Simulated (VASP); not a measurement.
# CdSe in VASP: further runs, part 2 of 2

VASP 6.6.1. Earlier steps stand in the parts before.

### 4 Relaxation of cell and atoms, r2SCAN

Input file POSCAR:

```
CdSe
1.0
    0.0000000000      3.0669793905      3.0669793905
    3.0669793905      0.0000000000      3.0669793905
    3.0669793905      3.0669793905      0.0000000000
Cd Se
1 1
Direct
    0.0000000000      0.0000000000      0.0000000000
    0.2500000000      0.2500000000      0.2500000000
```

Input file INCAR.step1:

```
SYSTEM = CdSe
PREC = Accurate
ENCUT = 600
ISMEAR = 0
SIGMA = 0.01
LREAL = .False.
LASPH = .True.
NELM = 100
GGA = PE
ALGO = Normal
EDIFF = 1E-4
LWAVE = .True.
LCHARG = .False.
```

Input file INCAR.step2:

```
SYSTEM = CdSe
PREC = Accurate
ENCUT = 600
EDIFF = 1E-6
ISMEAR = 0
SIGMA = 0.01
LREAL = .False.
LASPH = .True.
NELM = 100
ALGO = Normal
ISIF = 3
LWAVE = .False.
LCHARG = .False.
METAGGA = R2SCAN
LMIXTAU = .True.
IBRION = 2
NSW = 80
EDIFFG = -0.001
ISTART = 1
```

Input file KPOINTS:

```
Automatic mesh
0
Gamma
  6 6 6
  0 0 0
```

Potentials or basis: VASP PAW PBE potentials, release 64 (Cd, Se).

Command:

```
$ cat potpaw_PBE.64/Cd/POTCAR potpaw_PBE.64/Se/POTCAR > POTCAR
$ cp INCAR.step1 INCAR
$ mpirun -np 1 vasp_std > vasp.out
$ cp INCAR.step2 INCAR
$ mpirun -np 1 vasp_std > vasp.out
```

OUTCAR:

```text
SYSTEM = CdSe
   PREC = Accurate
   ENCUT = 600
   EDIFF = 1E-6
   ISMEAR = 0
   LREAL = .False.
   LASPH = .True.
   NELM = 100
   ISIF = 3
   METAGGA = R2SCAN
   IBRION = 2
   NSW = 80
   EDIFFG = -0.001
   ISTART = 1

 ion  position               nearest neighbor table
   1  0.000  0.000  0.000-   2 2.66   2 2.66   2 2.66   2 2.66
   2  0.250  0.250  0.250-   1 2.66   1 2.66   1 2.66   1 2.66

  LATTYP: Found a face centered cubic cell.
 ALAT       =     6.1339587810

  Lattice vectors:

 A1 = (   0.0000000000,   3.0669793905,   3.0669793905)
 A2 = (   3.0669793905,   0.0000000000,   3.0669793905)
 A3 = (   3.0669793905,   3.0669793905,   0.0000000000)

Analysis of symmetry for initial positions (statically):
=====================================================================
 Subroutine PRICEL returns:
 Original cell was already a primitive cell.

 Routine SETGRP: Setting up the symmetry group for a
 face centered cubic supercell.

 Subroutine GETGRP returns: Found 24 space group operations
 (whereof 24 operations were pure point group operations)
 out of a pool of 48 trial point group operations.

The static configuration has the point symmetry T_d .
[... 145 lines left out ...]

 number of electron      17.9999997 magnetization

 Free energy of the ion-electron system (eV)
  ---------------------------------------------------
  ext. energy  EPLUGINS =         0.00000000
  ---------------------------------------------------
  free energy    TOTEN  =       -35.91342999 eV

  energy without entropy =      -35.91342999  energy(sigma->0) =      -35.91342999

------------------------ aborting loop because EDIFF is reached ----------------------------------------

  FORCE on cell =-STRESS in cart. coord.  units (eV):
  Direction    XX          YY          ZZ          XY          YZ          ZX
  --------------------------------------------------------------------------------------
  -------------------------------------------------------------------------------------
  Total        0.0680328      0.0680328      0.0680328      0.0000000      0.0000000      0.0000000
  in kB        1.8891485      1.8891485      1.8891485      0.0000000      0.0000000      0.0000000
  external PRESSURE =       1.8891485 kB  Pullay stress =       0.0000000 kB
[... 59 lines left out ...]
--------------------------------------- Ionic step        3  -------------------------------------------

 number of electron      17.9999997 magnetization

 Free energy of the ion-electron system (eV)
  ---------------------------------------------------
  ext. energy  EPLUGINS =         0.00000000
  ---------------------------------------------------
  free energy    TOTEN  =       -35.91354975 eV

  energy without entropy =      -35.91354975  energy(sigma->0) =      -35.91354975

 E-fermi :   0.5202     XC(G=0):  -9.2891

 val. band max:        0.4190790925   @ k =   0.0000   0.0000   0.0000
 cond. band min:       1.4387683466   @ k =   0.0000   0.0000   0.0000
 fundamental gap:      1.0196892541
 Fermi energy:         0.5201893598

 k-point     1 :       0.0000    0.0000    0.0000
  band No.  band energies     occupation
      1     -12.4363      2.00000
      2      -7.6583      2.00000
      3      -7.6583      2.00000
      4      -7.6583      2.00000
      5      -7.2891      2.00000
      6      -7.2891      2.00000
      7       0.4191      2.00000
      8       0.4191      2.00000
      9       0.4191      2.00000
     10       1.4388      0.00000
     11       6.8895      0.00000
     12       6.8895      0.00000
     13       6.8895      0.00000
[... 267 lines left out ...]
  FREE ENERGIE OF THE ION-ELECTRON SYSTEM (eV)
  ---------------------------------------------------
  free  energy   TOTEN  =       -35.9135497505 eV

  energy  without entropy=      -35.9135497505  energy(sigma->0) =      -35.91354975

 reached required accuracy - stopping structural energy minimisation
```

OUTCAR.step1:

```text
SYSTEM = CdSe
   PREC = Accurate
   ENCUT = 600
   ISMEAR = 0
   LREAL = .False.
   LASPH = .True.
[... 467 lines left out ...]
      0.00000      0.00000      0.00000         0.000000      0.000000     -0.000000
      1.53349      1.53349      1.53349        -0.000000     -0.000000      0.000000
 -----------------------------------------------------------------------------------
    total drift:                               -0.000000     -0.000000     -0.000000

  FREE ENERGIE OF THE ION-ELECTRON SYSTEM (eV)
  ---------------------------------------------------
  free  energy   TOTEN  =        -5.4842920881 eV

  energy  without entropy=       -5.4842920881  energy(sigma->0) =       -5.48429209
```

Wall time 2.3 min (1 thread of Intel Xeon Platinum 8488C (Sapphire Rapids), shared host); peak memory 0.23 GiB.

What came out:

| Property | Result |
| --- | --- |
| Free energy | -35.9135 eV |
| Relaxed volume | 28.95 Å³/atom |
| Relaxed cell | a = 4.343 Å, b = 4.343 Å, c = 4.343 Å, α = 60.00°, β = 60.00°, γ = 60.00° |
| Space group after relaxing (to 0.1 Å) | F-43m (No. 216) |
| Energy gained by relaxing | 0.1 meV/atom |
| Ionic steps | 3 |
| Pressure after relaxing | 0.0 GPa |
| Band gap on the k mesh | 1.02 eV |

The path:
| step | energy change (eV) | largest force (eV/Å) | pressure (GPa) | volume (Å³) |
| --- | --- | --- | --- | --- |
| 1 | 0.0000 | 0.0000 | 0.19 | 57.70 |
| 2 | -0.0001 | 0.0000 | -0.07 | 57.98 |
| 3 | -0.0001 | 0.0000 | 0.00 | 57.90 |

Final structure:
```
Cd Se
1.0
     0.00000    3.07063    3.07063
     3.07063    0.00000    3.07063
     3.07063    3.07063    0.00000
Cd Se
1 1
Direct
  0.00000 0.00000 0.00000
  0.25000 0.25000 0.25000
```

Caveat: the PAW data sets were made with another functional, which shifts forces and pressure a little.

### 5 Summary

```tsv
task	cell	cutoff (eV)	smearing	gap on the mesh (eV)	pressure (GPa)
single point	a = 4.337 Å, angles 60.0°, 2 atoms	520	gaussian 0.01 eV	1.03	0.2
single point	a = 4.357, b = 4.357, c = 4.251 Å, angles 60.8, 60.8, 58.4°, 2 atoms	520	gaussian 0.02 eV	1.00	0.9
relaxation of cell and atoms	relaxed from a = 4.337 Å, angles 60.0°, 2 atoms	600	gaussian 0.01 eV	1.02	0.0
```

Alike in all rows: level r2SCAN; potentials or basis VASP PAW PBE potentials, release 64 (Cd, Se); no spin polarisation; k mesh 6 × 6 × 6.

Caveats: the PAW data sets were made with another functional, which shifts forces and pressure a little.

Absolute energies hang on the potentials; compare differences alone.
